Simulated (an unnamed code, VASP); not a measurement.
# PrBi in two plane-wave programs, part 2 of 2

One calculation is typed for both programs; each brings its own data sets and cutoff. How far apart do they land? The cell is taken from a series of VASP runs on this material, whose earlier steps may have relaxed, scaled or displaced it; both programs get it as it stands.

VASP 6.6.1 and the unnamed code.

So far: The structure; VASP: relaxation of cell and atoms, PBEsol, DFT+U.

In doubt: a part-filled 4f shell, where there is one, can sit in one of many states, so energies may not be the lowest and differences between runs may mislead; derivatives with an open 4f shell can jump between states, which bears on forces and vibrations.

## (3) the unnamed code: relaxation of cell and atoms, PBEsol, DFT+U

Level of this step: the unnamed code beside VASP: Kohn-Sham DFT, plane waves, PBEsol, DFT+U (unnamed code).

The unnamed code runs on its default PAW (the set named soft_2) files.

The same cell, functional, mesh and smearing now go to the unnamed code, which takes its cutoff from its data sets.

Input file input.yaml:

```yaml
crystal:
  lattice:
    - [0.0, 3.2622187887, 3.2622187887]
    - [3.2622187887, 0.0, 3.2622187887]
    - [3.2622187887, 3.2622187887, 0.0]
  atoms:
    - { symbol: Bi, position: [0.5, 0.5, 0.5] }
    - { symbol: Pr, position: [0.0, 0.0, 0.0], spin: 2.0 }
hamiltonian:
  xc: pbesol
  pseudopotentials: { kind: paw }
  hubbard: { sites: [{ species: Pr, l: f, u_eff: 6.0 }] }
magnetization:
  spin_polarized: true
kpoints:
  mp_grid: { grid: [12, 12, 12] }
scf:
  occupations: { method: methfessel_paxton, width: 0.15 }
relax:
  f_tol: 0.01
  max_steps: 60
  cell: { stress_tol: 0.05 }
output:
  forces: true
  stress: true
```

Launch:

```
$ dft run input.yaml --threads 4 --pin off --max-ram 9216MiB --backend cpu --events-out ev --progress --plain --runs-dir out
```

Numbers of over 12 decimals in the logs are rounded to 6 here.

What it wrote:

```text
Bi: projections on atomic orbitals take those of the free atom [Xe 4f14] 5d10 6s2 6p3, of charge +0.00 (hamiltonian.pseudopotentials.projection_atoms); the dataset's partial waves leave at most 4.7e-5 of an orbital's norm unspanned inside its sphere
Pr: projections on atomic orbitals take those of the free atom [Kr 4d10] 4f3 5s2 5p6 5d0 6s2, of charge +0.00 (hamiltonian.pseudopotentials.projection_atoms); the dataset's partial waves leave at most 1.4e-3 of an orbital's norm unspanned inside its sphere
band count auto-derived: 23, from the close of a first SCF at 19 (N_el = 28.0; filled up to band 14; 19 by the electrons, moments and atoms)
Engine: dft, aarch64-unknown-linux-gnu
Pseudopotentials: kind: paw
Pseudopotential: Bi, paw, valence charge 15, recommended cutoff 420 eV (normal), Bi.paw
Pseudopotential: Pr, paw, valence charge 13, recommended cutoff 420 eV (normal), Pr.paw
Functional definition: PBEsol
  exchange = pbesol_x
  correlation = pbesol_c
Crystal: 2 atoms, lattice volume = 69.434 Å³
Basis set: ecut = 420 eV, 1363 PW (Γ), exchange–correlation on 64×64×64 points (8 copies of the dense FFT grid, shifted against one another)
Bands: 19, of which v1, the nominal top of the filled ones, is band 14 counted from 1 (13 counted from 0)
Symmetry: 48 space group operations
Space group: Fm-3m (ITA 225), of the structure as read, at distance tolerance 4.1e-5 Å
Magnetic group: BNS 225.116 (UNI 1618), of the structure as read, at distance tolerance 4.1e-5 Å
k-points: 72 of 1728
Non-local potential: Bi, projectors of the file, l = 0: 2, l = 1: 2, l = 2: 2, l = 3: 2
Non-local potential: Pr, projectors of the file, l = 0: 3, l = 1: 2, l = 2: 2, l = 3: 3
PAW form: soft (Blöchl's): semilocal exchange-correlation on the pseudo side does not see the compensation charge
PAW frozen core: Bi, regenerated for the run's functional, and the local potential with it (the file was generated under x = pbe(κ = 0.804, μ = 0.219515), c = pbe(β = 0.066725))
PAW frozen core: Pr, regenerated for the run's functional, and the local potential with it (the file was generated under x = pbe(κ = 0.804, μ = 0.219515), c = pbe(β = 0.066725))
PAW one-centre angular grid: Bi, 590 points (default); XC on 64 Gauss nodes
PAW one-centre angular grid: Pr, 590 points (default); XC on 64 Gauss nodes
Initial density: superposition of atomic densities (chi_scale 0.1, normalization cell, long waves kept (reshape's long-wave potential 0.00 eV rms))
Starting moments: Σ|m| = 2 μB on 1 of 2 sites
Initial wavefunctions: pseudopotential atomic-orbital guess
Functional: x = pbesol(κ = 0.804, μ = 0.123457), c = pbesol(β = 0.046)
SCF iter   1: F=—  HF=-19080.790873 eV  |F-HF|=—  |Δ(HF+E_count)|=         —  Δρ=1.72e-1 (↑1.72e-1 ↓7.66e-2)  dr2=1.27e1  dr2_m=9.41e0  M=3.339 μB ∫|m|=3.341 μB  β_m=1.00  ethr=3.10e-3  ⟨swp⟩=4.5  Hψ=10124  notcnv=0
preconditioner: auto → Kerker (q_TF=auto, 2.345 Å⁻¹)  [metal: Δε(μ)=0.000 eV  Ē_g=13.723 eV  σ=0.150 eV  W_gap=0.00  n_scr=14 (ndim 8)  ℏωp=22.7 eV  f_vac=0.000  D(μ)=31.20/eV (n_scr^D=868)]
spin=Collinear: Kerker preconditioning applied to the charge; magnetization (m = ρ↑ − ρ↓) channel mixes plain (no charge-response kernel on spin).
SCF iter   2: F=—  HF=-19079.948292 eV  |F-HF|=—  |Δ(HF+E_count)|=   8.43e-1  S|Δr|=    0.00e0  Δρ=1.04e-1 (↑1.04e-1 ↓1.97e-2)  dr2=6.24e0  dr2_m=1.88e0  M=1.583 μB ∫|m|=1.641 μB  β_m=0.30  ethr=3.10e-3  ⟨swp⟩=3.9  Hψ=7914  notcnv=1  defer=124
SCF iter   3: F=—  HF=-19080.202789 eV  |F-HF|=—  |Δ(HF+E_count)|=   2.54e-1  S|Δr|=    0.00e0  Δρ=2.17e-2 (↑2.17e-2 ↓1.43e-2)  dr2=4.35e-1  dr2_m=7.65e-2  M=2.066 μB ∫|m|=2.199 μB  β_m=0.30  ethr=3.10e-3  ⟨swp⟩=3.6  Hψ=7727  notcnv=0  defer=82
SCF iter   4: F=—  HF=-19081.582771 eV  |F-HF|=—  |Δ(HF+E_count)|=    1.38e0  S|Δr|=    0.00e0  Δρ=6.50e-2 (↑6.50e-2 ↓8.21e-3)  dr2=3.33e0  dr2_m=7.26e-1  M=2.719 μB ∫|m|=2.768 μB  β_m=1.00  ethr=1.55e-3  ⟨swp⟩=2.9  Hψ=7737  notcnv=0  defer=91
SCF iter   5: F=—  HF=-19082.399407 eV  |F-HF|=—  |Δ(HF+E_count)|=   8.17e-1  S|Δr|=    0.00e0  Δρ=3.29e-2 (↑3.29e-2 ↓7.90e-3)  dr2=1.05e0  dr2_m=1.45e-1  M=2.503 μB ∫|m|=2.643 μB  β_m=1.00  ethr=1.55e-3  ⟨swp⟩=4.3  Hψ=8815  notcnv=0  defer=130
SCF iter   6: F=—  HF=-19082.802664 eV  |F-HF|=—  |Δ(HF+E_count)|=   4.03e-1  S|Δr|=    0.00e0  Δρ=1.57e-2 (↑1.57e-2 ↓4.52e-3)  dr2=2.54e-1  dr2_m=3.55e-2  M=2.404 μB ∫|m|=2.568 μB  β_m=0.30  ethr=1.55e-3  ⟨swp⟩=4.7  Hψ=7667  notcnv=0  defer=132
Mixer restart at iter 6: flushing history
spin-set hold released at iteration 6 (site moments contracting): the magnetisation degrees of freedom join the quasi-Newton model from the next iteration; the mixer history was flushed
SCF iter   7: F=—  HF=-19082.995236 eV  |F-HF|=—  |Δ(HF+E_count)|=   1.93e-1  S|Δr|=    0.00e0  Δρ=1.19e-2 (↑1.19e-2 ↓3.45e-3)  dr2=1.67e-1  dr2_m=1.85e-2  M=2.418 μB ∫|m|=2.587 μB  β_m=0.65  ethr=9.08e-4  ⟨swp⟩=3.6  Hψ=4743  notcnv=0  defer=134
SCF iter   8: F=—  HF=-19083.180185 eV  |F-HF|=—  |Δ(HF+E_count)|=   1.85e-1  S|Δr|=    0.00e0  Δρ=1.37e-3 (↑1.37e-3 ↓1.26e-3)  dr2=7.94e-3  dr2_m=2.45e-4  M=2.441 μB ∫|m|=2.630 μB  β_m=0.82  ethr=5.98e-4  ⟨swp⟩=4.5  Hψ=7421  notcnv=0  defer=130
[...]
SCF iter   1: F=—  HF=-19084.447961 eV  |F-HF|=—  |Δ(HF+E_count)|=         —  Δρ=3.09e-7 (↑3.09e-7 ↓2.05e-7)  dr2=9.77e-11  dr2_m=6.57e-12  M=2.017 μB ∫|m|=2.096 μB  β_m=0.30  ethr=7.82e-8  ⟨swp⟩=3.8  Hψ=97951  notcnv=0
eigensolver tolerance schedule: the retry pair's looser diagonalisation over-reported the residual by 224002.38 of it (diagonalisation noise at an unbounded share of the residual, at the tolerance the schedule requests for it); recorded, not acted on — ethr = c·dr2/N_el stays at c = 1.0e-1
spin=Collinear: Kerker preconditioning applied to the charge; magnetization (m = ρ↑ − ρ↓) channel mixes plain (no charge-response kernel on spin).
SCF iter   2: F=-19084.447961 eV  HF=-19084.447961 eV  |F-HF|=1.82e-11  |Δ(HF+E_count)|=   1.58e-8  S|Δr|=    0.00e0  Δρ=1.20e-7 (↑1.20e-7 ↓1.02e-7)  dr2=3.59e-11  dr2_m=2.89e-13  M=2.017 μB ∫|m|=2.096 μB  ethr=1.00e-12  ⟨swp⟩=4.9  Hψ=42779  notcnv=0
SCF 1 converged in 2 iterations: F = -19084.447961 eV  dr2 = 3.59e-11
iter 1 solved again at ethr=3.76e-8 eV; its pass at ethr=3.10e-3 eV (dr2=1.05e-5 eV) is discarded
SCF iter   1: F=—  HF=-19084.453159 eV  |F-HF|=—  |Δ(HF+E_count)|=         —  Δρ=5.04e-5 (↑3.25e-5 ↓5.04e-5)  dr2=1.05e-5  dr2_m=1.47e-7  M=2.018 μB ∫|m|=2.095 μB  β_m=0.30  ethr=3.76e-8  ⟨swp⟩=1.0  Hψ=64635  notcnv=0
preconditioner: auto → Kerker (q_TF=auto, 2.357 Å⁻¹)  [metal: Δε(μ)=0.042 eV  Ē_g=16.651 eV  σ=0.100 eV  W_gap=0.10  n_scr=14 (ndim 8)  ℏωp=23.1 eV  f_vac=0.000  D(μ)=0.33/eV (n_scr^D=0)]
spin=Collinear: Kerker preconditioning applied to the charge; magnetization (m = ρ↑ − ρ↓) channel mixes plain (no charge-response kernel on spin).
SCF iter   2: F=-19084.453153 eV  HF=-19084.453158 eV  |F-HF|=5.32e-6  |Δ(HF+E_count)|=   1.34e-6  Δρ=4.05e-5 (↑2.68e-5 ↓4.05e-5)  dr2=7.40e-6  dr2_m=7.41e-8  M=2.018 μB ∫|m|=2.095 μB  ethr=3.76e-8  ⟨swp⟩=1.6  Hψ=16608  notcnv=0
SCF 2 converged in 2 iterations: F = -19084.453153 eV  dr2 = 7.40e-6
iter 1 solved again at ethr=2.11e-8 eV; its pass at ethr=3.57e-6 eV (dr2=5.92e-6 eV) is discarded
SCF iter   1: F=—  HF=-19084.453158 eV  |F-HF|=—  |Δ(HF+E_count)|=         —  Δρ=3.86e-5 (↑2.38e-5 ↓3.86e-5)  dr2=5.89e-6  dr2_m=8.02e-8  M=2.018 μB ∫|m|=2.095 μB  ethr=2.11e-8  ⟨swp⟩=1.0  Hψ=237761  notcnv=0
preconditioner: auto → Kerker (q_TF=auto, 2.357 Å⁻¹)  [metal: Δε(μ)=0.042 eV  Ē_g=16.652 eV  σ=0.100 eV  W_gap=0.10  n_scr=14 (ndim 8)  ℏωp=23.1 eV  f_vac=0.000  D(μ)=0.33/eV (n_scr^D=0)]
spin=Collinear: Kerker preconditioning applied to the charge; magnetization (m = ρ↑ − ρ↓) channel mixes plain (no charge-response kernel on spin).
SCF iter   2: F=—  HF=-19084.453132 eV  |F-HF|=—  |Δ(HF+E_count)|=   2.64e-5  Δρ=3.22e-5 (↑2.27e-5 ↓3.22e-5)  dr2=1.61e-6  dr2_m=9.81e-8  M=2.018 μB ∫|m|=2.095 μB  ethr=3.57e-6  ⟨swp⟩=1.0  Hψ=180727  notcnv=0
SCF iter   3: F=—  HF=-19084.453156 eV  |F-HF|=—  |Δ(HF+E_count)|=   2.49e-5  Δρ=5.91e-6 (↑5.91e-6 ↓5.80e-6)  dr2=9.82e-8  dr2_m=6.66e-9  M=2.018 μB ∫|m|=2.095 μB  ethr=3.57e-10  ⟨swp⟩=2.1  Hψ=115258  notcnv=0
SCF iter   4: F=-19084.453157 eV  HF=-19084.453157 eV  |F-HF|=1.91e-9  |Δ(HF+E_count)|=   1.79e-7  Δρ=1.00e-6 (↑1.00e-6 ↓9.64e-7)  dr2=2.50e-9  dr2_m=5.57e-11  M=2.018 μB ∫|m|=2.095 μB  ethr=3.57e-10  ⟨swp⟩=1.1  Hψ=102964  notcnv=0
SCF converged after 5 iterations
Stability not checked: this state was not tested for a lower state beside it, because cold or Methfessel-Paxton smearing, or corrected tetrahedra, fill the levels in a way that the test cannot read (fill_not_monotonic; see scf.lower_state_search)
Magnetization: 2.0171 μB (15.0085 up, 12.9915 down)
Absolute magnetization: 2.0912 μB (∫|ρ↑−ρ↓|, with the PAW one-centre terms)
Spin contamination: 0.0037 ħ² per cell (⟨S²⟩ above its minimum at these occupations)
Per-site moments (μB) at R_I (Å): [(-0.030888, 1.331618), (1.999744, 1.331618)]
Free energy (F): -19084.447961 eV
Harris-Foulkes:  -19084.447961 eV  (|F-HF|=3.64e-12)
Internal energy: -19084.448287 eV  (E = F + TS)
E sigma→0 (E₀):  -19084.448042 eV
Entropy (-TS):   0.000325 eV (0.163 meV/atom)
Fermi energy:    11.109829 eV
--- Per-component energies (eV) ---
  E_band       = -131.806252
  E_kinetic    = 650.757727
  E_local      = -2147.864044  (includes V_loc(G=0)·N_el)
  E_nonlocal   = 617.312440
  E_hartree    = 715.604979
  E_xc         = -373.477965
  E_vxc        = -390.608752  (∫ρ·V_xc dr)
  E_hubbard    = 0.278015  (on-site DFT+U / exact-exchange correction)
  E_vhub       = -5.637699  (the Hubbard potential's part of the band-sum identity)
  E_paw        = -16059.033016  (= ΣΔE_a)
  E_vpaw       = -286.975478  (= ΣTr[D̂ρ^β])
  E_aug_tail   = -0.000481  (compensation charges beyond the density's cutoff)
  E_ewald      = -2488.411180
  E_core_change = 0.385238  (= ΣΔE_core)
  E_smearing   = 0.000325  (= −TS)
  E_closure    = 0.000000  (closes the sum)
  Σ components = -19084.447961   (vs F -19084.447961, Δ=0.00e0)
--- Forces (eV/Å), atoms counted from 1 ---
  atom   1  Bi     0.00000000    -0.00000000    -0.00000000
  atom   2  Pr    -0.00000000     0.00000000     0.00000000
  max |Σ_I F_I| component: 2.69e-28 eV/Å
--- Stress (GPa, compression-positive) ---
       -0.012706       0.001776       0.001771
        0.001771      -0.012706       0.001776
        0.001776       0.001771      -0.012706
  P = ⅓ Tr σ = -0.0127 GPa (-0.127 kbar)
--- Band table (eV; the first three rows and the last of 588) ---
  k-point 0 ↑: bands = [... 10 lower, 6.3873, 6.7074, 11.5595, 11.5595, 11.8641, 11.8859, 11.9403, 11.9403, ... 5 higher]
  k-point 1 ↑: bands = [... 10 lower, 6.3928, 6.7027, 10.8595, 11.1354, 11.2705, 12.0212, 12.0719, 12.1545, ... 5 higher]
  k-point 2 ↑: bands = [... 10 lower, 6.4086, 6.6904, 9.8047, 10.4917, 10.5633, 12.2215, 12.2826, 12.3127, ... 5 higher]
  k-point 293 ↓: bands = [... 10 lower, 7.3766, 9.2602, 9.2602, 13.7464, 13.7464, 13.8177, 13.8177, 13.8749, ... 5 higher]
--- Relaxed structure (7 steps of the walk, 7 accepted, 2 SCFs on fresh bases) ---
  F+E_penalty+E_count = -19084.44796115 eV   max|allowed force component| = 1.367e-28 eV/Å   (the final SCF, on the basis selected at the relaxed cell)
  cell:  # Å, volume = 67.2809 Å³
    - [0.00952787, 3.232922, 3.232922]
    - [3.232922, 0.00952787, 3.232922]
    - [3.232922, 3.232922, 0.00952787]
  atoms:
    - { symbol: Bi, position: [0.500000, 0.500000, 0.500000] }
    - { symbol: Pr, position: [0, 0, 0] }
```

Wall time 21 min (4 threads of Arm Neoverse V1, shared host); peak memory 6.4 GiB; 83 min of CPU time.

## (4) Side by side

Known differences besides the potentials themselves: U acts on the PAW sphere in VASP and on atomic orbitals in the unnamed code, so only states and trends compare; both relaxations stop at a tolerance, which leaves soft axes loose, and VASP keeps its plane-wave basis; the cutoff is 420 eV in the unnamed code and 450 eV in VASP; the unnamed code makes its cores anew for this functional, VASP keeps those of its PBE data sets; the unnamed code adds a Pulay correction to the stress that steers its cell, VASP none; site moments are counted in spheres of each program's own size. Total energies have different zeros and are not compared.

The two programs side by side:

| quantity | unnamed code | VASP | difference |
| --- | --- | --- | --- |
| volume (Å³) | 67.28 | 69.43 | -3.10 % |
| edge a after relaxation, in the typed setting (Å) | 4.572 | 4.614 | -0.90 % |
| total moment (μB) | 2.02 | 2.30 | -0.28 |
| moment on Pr2 (μB) | 2.00 | 2.27 | -0.27 |
| moment on Bi1 (μB) | -0.03 | -0.07 | +0.03 |

By their total or site moments the two runs ended in different magnetic states; the other differences may follow from that, so they don't measure the programs' precision. The walks stopped with -0.01 GPa left in the unnamed code and 0.03 GPa in VASP; each walk ends within a tolerance, so the volume difference is uncertain by about these residues over the bulk modulus, most in soft cells. Found at a tolerance of 0.01 Å, the end structures differ in symmetry: R-3m in the unnamed code, Fm-3m in VASP; the atoms lie within 0.05 Å of each other, which can come from where the walks stopped or from unlike electronic states.

A further unnamed-code single point at VASP's end cell gives -1.65 GPa where VASP has 0.03 GPa.

## (5) Other set-ups

Further runs change the set-up of one program: the unnamed code's method, potentials or start, or VASP's data sets, cutoff or form of LDA. The table gives the unnamed code less VASP for each quantity, since a change that brings one quantity closer may part another.

| run | volume (%) | total moment (μB) | edge a after relaxation, in the typed setting (%) |
| --- | --- | --- | --- |
| as above | -3.1 | -0.28 | -0.90 |
| a start from the moments at which VASP ended, with the unnamed code's search for lower states switched off | 2.1 | 0.12 | 0.70 |

The further unnamed-code run took 24 s on 4 threads of Arm Neoverse V1, shared host.

## (6) Outcome

```yaml
difference_in_total_moment_relaxation_of_cell_and_atoms_pbesol_dft_u: -0.28 μB
```

What this shows: The difference in total moment is -0.28 μB (relaxation of cell and atoms, PBEsol, DFT+U). The runs of the relaxation of cell and atoms, PBEsol, DFT+U pair ended with unlike moments, so it says little about numerical agreement. A pressure difference of -1.68 GPa at VASP's end cell goes with -3.1 % of volume. Relaxation of cell and atoms, PBEsol, DFT+U, a start from the moments at which VASP ended, with the unnamed code's search for lower states switched off: the difference in volume goes from -3.1 to 2.1 %; the difference in total moment goes from -0.28 to 0.12 μB; the difference in edge a after relaxation, in the typed setting goes from -0.90 to 0.70 %. In the unnamed code the state reached from VASP's moments (total 2.42 μB) lies 633 meV/atom above the first one. How closely two codes agree says nothing of how well the functional describes the real material.

[Lines on the potential files, build, host, timing and source positions are cut from VASP's logs without a mark.]

[Logs are printed without paths, hosts, clocks, repeated set-up lines and the standing remarks that a program may print on its own settings, such as how far it seeks lower states.]

[Hosts, paths, dates, database ids (printed as entryN), source tags and the programs' standing remarks are cut or masked in the printed files.]
